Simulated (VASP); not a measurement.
# ScCu2 (I4/mmm) in VASP: further runs

ScCu2 is run at these levels: PBEsol; tasks: single point.

All numbers are computed with VASP 6.6.1; they aren't measurements. Logs are shortened: lines on timing, memory, paths and dates and some standing lists are left out, and cuts for length are marked.

**1. The cell of the first run**

Symmetry: I4/mmm, No. 139, tetragonal system. Conventional cell: a = 3.233 Å, b = 3.233 Å, c = 8.370 Å, α = 90.00°, β = 90.00°, γ = 90.00°. Within 3.6 Å of Sc (site symmetry 4/mmm) lie 10 Cu at 2.71 to 2.72 Å and 4 Sc at 3.23 Å. Within 3.4 Å of Cu (site symmetry 4mm) lie 9 Cu at 2.60 to 3.23 Å and 5 Sc at 2.71 to 2.72 Å.

**2. Single point, PBEsol (uniaxial strain along c: +1.5 %, then relaxed in part)**

File INCAR:

```
PREC = Accurate ; ENCUT = 520
EDIFF = 1E-6 ; ISMEAR = 0
SIGMA = 0.1 ; LREAL = False
LASPH = True ; NELM = 60
ALGO = Fast ; ISIF = 2
LWAVE = False ; LCHARG = False
GGA = PS ; NBANDS = 42
```

File KPOINTS:

```
regular mesh
0
Gamma
  12 12 6
```

File POSCAR:

```
ScCu2
1.0
    3.2333080496      0.0000000000      0.0000000000
    0.0000000000      3.2333080496      0.0000000000
    0.0000000000      0.0000000000      8.3699059582
Sc Cu
2 4
Direct
    0.0000000000      0.0000000000      0.0000000000
    0.5000000000      0.5000000000      0.5000000000
    0.5000000000      0.5000000000      0.1758255923
    0.0000000000      0.0000000000      0.3241744077
    0.0000000000      0.0000000000      0.6758255923
    0.5000000000      0.5000000000      0.8241744077
```

Potentials or basis: VASP PAW PBE potentials, release 64 (Sc_sv, Cu).

On the command line:

```console
cat potpaw_PBE.64/Sc_sv/POTCAR potpaw_PBE.64/Cu/POTCAR > POTCAR
mpirun -np 1 vasp_std > vasp.out
```

OUTCAR:

```text
PREC = Accurate
   ENCUT = 520
   EDIFF = 1E-6
   ISMEAR = 0
   LREAL = False
   LASPH = True
   NELM = 60
   ISIF = 2
   GGA = PS

 ion  position               nearest neighbor table
   1  0.000  0.000  0.000-   4 2.71   5 2.71   3 2.72   6 2.72   3 2.72   6 2.72   3 2.72   6 2.72
                             3 2.72   6 2.72
   2  0.500  0.500  0.500-   3 2.71   6 2.71   5 2.72   4 2.72   4 2.72   5 2.72   4 2.72   5 2.72
                             4 2.72   5 2.72
   3  0.500  0.500  0.176-   4 2.60   4 2.60   4 2.60   4 2.60   2 2.71   1 2.72   1 2.72   1 2.72
                             1 2.72
   4  0.000  0.000  0.324-   3 2.60   3 2.60   3 2.60   3 2.60   1 2.71   2 2.72   2 2.72   2 2.72
                             2 2.72
   5  0.000  0.000  0.676-   6 2.60   6 2.60   6 2.60   6 2.60   1 2.71   2 2.72   2 2.72   2 2.72
                             2 2.72
   6  0.500  0.500  0.824-   5 2.60   5 2.60   5 2.60   5 2.60   2 2.71   1 2.72   1 2.72   1 2.72
                             1 2.72

  LATTYP: Found a simple tetragonal cell.
 ALAT       =     3.2333080496
 C/A-ratio  =     2.5886509512

  Lattice vectors:

 A1 = (   3.2333080496,   0.0000000000,   0.0000000000)
 A2 = (   0.0000000000,   3.2333080496,   0.0000000000)
 A3 = (   0.0000000000,   0.0000000000,   8.3699059582)

Analysis of symmetry for initial positions (statically):
=====================================================================
 Subroutine PRICEL returns following result:

  LATTYP: Found a body centered tetragonal cell.
 ALAT       =     3.2333080496
 C/A-ratio  =     2.5886509512

  Lattice vectors:

 A1 = (  -1.6166540248,   1.6166540248,   4.1849529791)
 A2 = (   1.6166540248,  -1.6166540248,   4.1849529791)
 A3 = (   1.6166540248,   1.6166540248,  -4.1849529791)

   2 primitive cells build up your supercell.

 Routine SETGRP: Setting up the symmetry group for a
 simple tetragonal supercell.

 Subroutine GETGRP returns: Found 16 space group operations
 (whereof 16 operations were pure point group operations)
 out of a pool of 16 trial point group operations.

The static configuration has the point symmetry D_4h.

Analysis of symmetry for dynamics (positions and initial velocities):
=====================================================================
 Subroutine PRICEL returns following result:

  LATTYP: Found a body centered tetragonal cell.
 ALAT       =     3.2333080496
 C/A-ratio  =     2.5886509512

  Lattice vectors:

 A1 = (  -1.6166540248,   1.6166540248,   4.1849529791)
 A2 = (   1.6166540248,  -1.6166540248,   4.1849529791)
 A3 = (   1.6166540248,   1.6166540248,  -4.1849529791)

   2 primitive cells build up your supercell.

 Routine SETGRP: Setting up the symmetry group for a
 simple tetragonal supercell.

 Subroutine GETGRP returns: Found 16 space group operations
 (whereof 16 operations were pure point group operations)
 out of a pool of 16 trial point group operations.

The dynamic configuration has the point symmetry D_4h.

 Subroutine INISYM returns: Found 16 space group operations
 (whereof 16 operations are pure point group operations),
 and found     2 'primitive' translations

----------------------------------------------------------------------------------------

                                     Primitive cell

  volume of cell :      43.7507

  direct lattice vectors                    reciprocal lattice vectors
    -1.616654025  1.616654025  4.184952979     0.000000000  0.309280769  0.119475655
     1.616654025 -1.616654025  4.184952979     0.309280769  0.000000000  0.119475655
     1.616654025  1.616654025 -4.184952979     0.309280769  0.309280769 -0.000000000

  length of vectors
     4.768749512  4.768749512  4.768749512     0.331555465  0.331555465  0.437389058

  position of ions in fractional coordinates (direct lattice)
     0.000000000  0.000000000  0.000000000
     0.675825592  0.675825592  1.000000000
     0.324174408  0.324174408  1.000000000

  ion indices of the primitive-cell ions
   primitive index   ion index
                 1           1
                 2           5
                 3           4

----------------------------------------------------------------------------------------

 KPOINTS: regular mesh

Automatic generation of k-mesh.
 Grid dimensions read from file:
 generate k-points for:   12   12    6

 Generating k-lattice:

  Cartesian coordinates                     Fractional coordinates (reciprocal lattice)
     0.025773397  0.000000000  0.000000000     0.083333333  0.000000000  0.000000000
     0.000000000  0.025773397  0.000000000     0.000000000  0.083333333  0.000000000
     0.000000000  0.000000000  0.019912609     0.000000000  0.000000000  0.166666667

  Length of vectors
     0.025773397  0.025773397  0.019912609

  Shift w.r.t. Gamma in fractional coordinates (k-lattice)
     0.000000000  0.000000000  0.000000000

 Subroutine IBZKPT returns following result:
 ===========================================

 Found    112 irreducible k-points:

 Following reciprocal coordinates:
            Coordinates               Weight
  0.000000  0.000000  0.000000      1.000000
  0.083333  0.000000  0.000000      4.000000
  0.166667  0.000000  0.000000      4.000000
  0.250000  0.000000  0.000000      4.000000
  0.333333  0.000000  0.000000      4.000000
  0.416667  0.000000  0.000000      4.000000
[... 16 lines left out ...]
  0.333333  0.333333  0.000000      4.000000
  0.416667  0.333333  0.000000      8.000000
 [... further k-points ...]
   k-points           NKPTS =    112   k-points in BZ     NKDIM =    112   number of bands    NBANDS=     42
   number of dos      NEDOS =    301   number of ions     NIONS =      6
   total plane-waves  NPLWV =  36864
   dimension x,y,z NGX =    24 NGY =   24 NGZ =   64
   dimension x,y,z NGXF=    48 NGYF=   48 NGZF=  128
   ions per type =               2   4
   NGX,Y,Z   is equivalent  to a cutoff of  12.34, 12.34, 12.71 a.u.
   NGXF,Y,Z  is equivalent  to a cutoff of  24.68, 24.68, 25.42 a.u.
 SYSTEM =  unknown system
   PREC   = accura    normal or accurate (medium, high low for compatibility)
   ISTART =      0    job   : 0-new  1-cont  2-samecut
   ICHARG =      2    charge: 1-file 2-atom 10-const
   ISPIN  =      1    spin polarized calculation?
   LNONCOLLINEAR =      F non collinear calculations
   LSORBIT =      F    spin-orbit coupling
   LASPH  =      T    aspherical Exc in radial PAW
   ENCUT  =  520.0 eV  38.22 Ry    6.18 a.u.   6.01  6.01 15.56*2*pi/ulx,y,z
   NELM   =     60;   NELMIN=  2; NELMDL= -5     # of ELM steps
   EDIFF  = 0.1E-05   stopping-criterion for ELM
   LREAL  =      F    real-space projection
   EDIFFG = 0.1E-04   stopping-criterion for IOM
   NSW    =      0    number of steps for IOM
   IBRION =     -1    ionic relax: 0-MD 1-quasi-New 2-CG
   NFREE  =      0    steps in history (QN), initial steepest desc. (CG)
   ISIF   =      2    stress and relaxation
   ISYM   =      2    0-nonsym 1-usesym 2-fastsym
   POTIM  = 0.5000    time-step for ionic-motion
   TEBEG  =    0.0;   TEEND  =   0.0 temperature during run
   PSTRESS=    0.0 pullay stress
   NELECT =      66.0000    total number of electrons
   NUPDOWN=      -1.0000    fix difference up-down
   EMIN   =  10.00;   EMAX   =-10.00  energy-range for DOS
   EFERMI =   0.00;   METHOD = LEGACY
   ISMEAR =     0;   SIGMA  =   0.10  broadening in eV -4-tet -1-fermi 0-gaus
   EFERMI_NEDOS =   21; number of points for ismear=-14 and -15
   IALGO  =     68    algorithm
   IMIX   =      4    mixing-type and parameters
     AMIX     =   0.40;   BMIX     =  1.00
     AMIX_MAG =   1.60;   BMIX_MAG =  1.00
  volume/ion in A,a.u.               =      14.58        98.41
  Fermi-wavevector in a.u.,A,eV,Ry     =   1.490223  2.816113 30.215332  2.220764
  Thomas-Fermi vector in A             =   2.603032
   LORBIT       =      0    0 simple, 1 ext, 2 COOP (PROOUT), +10 PAW based schemes
   GGA     = PS    functional components
   LHFCALC =     F    Hartree Fock is set to
   AEXX    =    0.0000 exact exchange contribution
   IVDW    =     0    specifies the selected vdW correction
   LEPSILON=     F    determine dielectric tensor
   LRPA    =     F    only Hartree local field effects (RPA)
 non-spin polarized calculation
 RMM-DIIS sequential band-by-band and
 Gauss-broadening in eV      SIGMA  =   0.10
  energy-cutoff  :      520.00
  volume of cell :       87.50
 maximum number of plane-waves:      2392
   NGX = 13   NGY = 13   NGZ = 31

 number of electron      65.9999961 magnetization

 Free energy of the ion-electron system (eV)
  ---------------------------------------------------
  ext. energy  EPLUGINS =         0.00000000
  ---------------------------------------------------
  free energy    TOTEN  =       -31.93054299 eV

  energy without entropy =      -31.91706521  energy(sigma->0) =      -31.92380410

 E-fermi :   6.2964     XC(G=0): -11.9921

 val. band max:        6.2804368378   @ k =   0.5000   0.0833   0.3333
 cond. band min:       6.2976264064   @ k =   0.4167   0.0000   0.0000
 fundamental gap:      0.0171895687
 Fermi energy:         6.2964494810

 k-point     1 :       0.0000    0.0000    0.0000
  band No.  band energies     occupation
      1     -42.7508      2.00000
      2     -42.7500      2.00000
      3     -21.5412      2.00000
      4     -21.5250      2.00000
      5     -21.3807      2.00000
      6     -21.3807      2.00000
[... 34 lines left out ...]
     41       9.7882      0.00000
     42       9.7979      0.00000

 k-point     2 :       0.0833    0.0000    0.0000
  band No.  band energies     occupation
      1     -42.7491      2.00000
      2     -42.7484      2.00000
      3     -21.5387      2.00000
      4     -21.5231      2.00000
      5     -21.3983      2.00000
      6     -21.3982      2.00000
[... 34 lines left out ...]
     41       9.6027      0.00000
     42      11.6617      0.00000

 k-point     3 :       0.1667    0.0000    0.0000
  band No.  band energies     occupation
      1     -42.7446      2.00000
      2     -42.7440      2.00000
      3     -21.5318      2.00000
      4     -21.5179      2.00000
      5     -21.4463      2.00000
      6     -21.4460      2.00000
[... 34 lines left out ...]
     41       9.4627      0.00000
     42      10.6086      0.00000

 k-point     4 :       0.2500    0.0000    0.0000
  band No.  band energies     occupation
      1     -42.7384      2.00000
      2     -42.7379      2.00000
      3     -21.5222      2.00000
      4     -21.5111      2.00000
      5     -21.5109      2.00000
      6     -21.5107      2.00000
[... 844 lines left out ...]
     41       9.8155      0.00000
     42       9.8160      0.00000

 k-point    23 :       0.3333    0.3333    0.0000
  band No.  band energies     occupation
      1     -42.7143      2.00000
      2     -42.7141      2.00000
      3     -21.5530      2.00000
      4     -21.5523      2.00000
      5     -21.5471      2.00000
      6     -21.5467      2.00000
[... 34 lines left out ...]
     41       9.7029      0.00000
     42      10.0144      0.00000

 k-point    24 :       0.4167    0.3333    0.0000
  band No.  band energies     occupation
      1     -42.7099      2.00000
      2     -42.7098      2.00000
      3     -21.5946      2.00000
      4     -21.5945      2.00000
      5     -21.5436      2.00000
      6     -21.5436      2.00000
[... 34 lines left out ...]
     41       9.7785      0.00000
     42       9.7932      0.00000

 [... further k-points ...]
[... 5 lines left out ...]
  --------------------------------------------------------------------------------------
  -------------------------------------------------------------------------------------
  Total        0.2779017      0.2779017     -0.5715837      0.0000000      0.0000000      0.0000000
  in kB        5.0884686      5.0884686    -10.4658784      0.0000000      0.0000000      0.0000000
  external PRESSURE =      -0.0963137 kB  Pullay stress =       0.0000000 kB

 VOLUME and BASIS-vectors are now :
 -----------------------------------------------------------------------------
  energy-cutoff  :      520.00
  volume of cell :       87.50
      direct lattice vectors                 reciprocal lattice vectors
     3.233308050  0.000000000  0.000000000     0.309280769  0.000000000  0.000000000
     0.000000000  3.233308050  0.000000000     0.000000000  0.309280769  0.000000000
     0.000000000  0.000000000  8.369905958     0.000000000  0.000000000  0.119475655

 POSITION                                       TOTAL-FORCE (eV/Angst)
 -----------------------------------------------------------------------------------
      0.00000      0.00000      0.00000        -0.000000     -0.000000      0.000000
      1.61665      1.61665      4.18495        -0.000000     -0.000000      0.000000
      1.61665      1.61665      1.47164         0.000000     -0.000000      0.003067
      0.00000      0.00000      2.71331         0.000000      0.000000     -0.003067
      0.00000      0.00000      5.65660        -0.000000      0.000000      0.003067
      1.61665      1.61665      6.89826        -0.000000      0.000000     -0.003067
 -----------------------------------------------------------------------------------
    total drift:                                0.000000     -0.000000      0.000000

  FREE ENERGIE OF THE ION-ELECTRON SYSTEM (eV)
  ---------------------------------------------------
  free  energy   TOTEN  =       -31.9305429889 eV

  energy  without entropy=      -31.9170652077  energy(sigma->0) =      -31.92380410
```

Wall time 2.9 min (1 thread of Intel Xeon 6975P-C (Granite Rapids), shared host); peak memory 0.43 GiB.

What came out:

```
Free energy            : -31.9305 eV
Pressure               : 0.0 GPa
Largest force          : 0.003 eV/Å
Band gap on the k mesh : zero (bands 33 and 34 overlap by 1.97 eV)
```

Forces on the atoms (eV/Å):
```
Sc   0.000  0.000  0.000
Sc   0.000  0.000  0.000
Cu   0.000  0.000  0.003
Cu   0.000  0.000 -0.003
Cu   0.000  0.000  0.003
Cu   0.000  0.000 -0.003
```

Stress tensor (GPa, compression positive):
```
 0.51  0.00  0.00
 0.00  0.51  0.00
 0.00  0.00 -1.05
```

Caveat: the cell differs from its parent crystal (uniaxial strain along c: +1.5 %, then relaxed in part); the PAW data sets were made with another functional, which shifts forces and pressure a little.

**3. Single point, PBEsol (uniaxial strain along c: +1.5 %)**

File INCAR:

```
  PREC = Accurate
  ENCUT = 520
  EDIFF = 1E-7
  ISMEAR = 0
  SIGMA = 0.1
  LREAL = False
  LASPH = True
  NELM = 100
  ALGO = Fast
  ISIF = 2
  LWAVE = False
  LCHARG = False
  GGA = PS
  NBANDS = 42
```

KPOINTS is that of step 2.

File POSCAR:

```
ScCu2
1.0
    3.2379021071      0.0000000000      0.0000000000
    0.0000000000      3.2379021071      0.0000000000
    0.0000000000      0.0000000000      8.3699059582
Sc Cu
2 4
Direct
    0.0000000000      0.0000000000      0.0000000000
    0.5000000000      0.5000000000      0.5000000000
    0.5000000000      0.5000000000      0.1741379425
    0.0000000000      0.0000000000      0.3258620575
    0.0000000000      0.0000000000      0.6741379425
    0.5000000000      0.5000000000      0.8258620575
```

Potentials or basis: VASP PAW PBE potentials, release 64 (Sc_sv, Cu).

On the command line:

```console
cat potpaw_PBE.64/Sc_sv/POTCAR potpaw_PBE.64/Cu/POTCAR > POTCAR
mpirun -np 1 vasp_std > vasp.out
```

Run time: 3.2 min. Hardware: 1 thread of Intel Xeon 6975P-C (Granite Rapids), shared host; peak memory 0.42 GiB.

The run converged. Its results:

```yaml
Free_energy: -31.9288 eV
Pressure: -0.4 GPa
Largest_force: 0.084 eV/Å
Band_gap_on_the_k_mesh: zero (bands 33 and 34 overlap by 1.96 eV)
```

Forces on the atoms (eV/Å):
```
Sc   0.000  0.000  0.000
Sc   0.000  0.000  0.000
Cu   0.000  0.000  0.084
Cu   0.000  0.000 -0.084
Cu   0.000  0.000  0.084
Cu   0.000  0.000 -0.084
```

Stress tensor (GPa, compression positive):
```
 0.31  0.00  0.00
 0.00  0.31  0.00
 0.00  0.00 -1.69
```

Levels at points of the mesh, in eV from the Fermi level:
```
           k point  band 30  band 31  band 32  band 33  band 34  band 35  band 36  band 37
(0.00, 0.00, 0.00)    -2.39    -2.35    -0.91     0.73     0.77     1.84     1.84     2.29
(0.50, 0.00, 0.00)    -2.31    -1.76    -1.76    -0.60    -0.60     1.08     1.08     1.72
(0.50, 0.50, 0.00)    -1.80    -1.45    -1.45    -0.54    -0.54     1.64     1.64     1.68
(0.00, 0.00, 0.50)    -2.44    -1.90    -1.90     0.75     0.75     2.27     2.27     2.27
(0.50, 0.00, 0.50)    -2.35    -1.81    -1.81     0.45     0.45     0.59     0.59     1.44
(0.50, 0.50, 0.50)    -1.76    -1.11    -1.11    -1.11    -1.11     1.40     1.40     2.77
```

Caveat: the cell differs from its parent crystal (uniaxial strain along c: +1.5 %); the PAW data sets were made with another functional, which shifts forces and pressure a little.
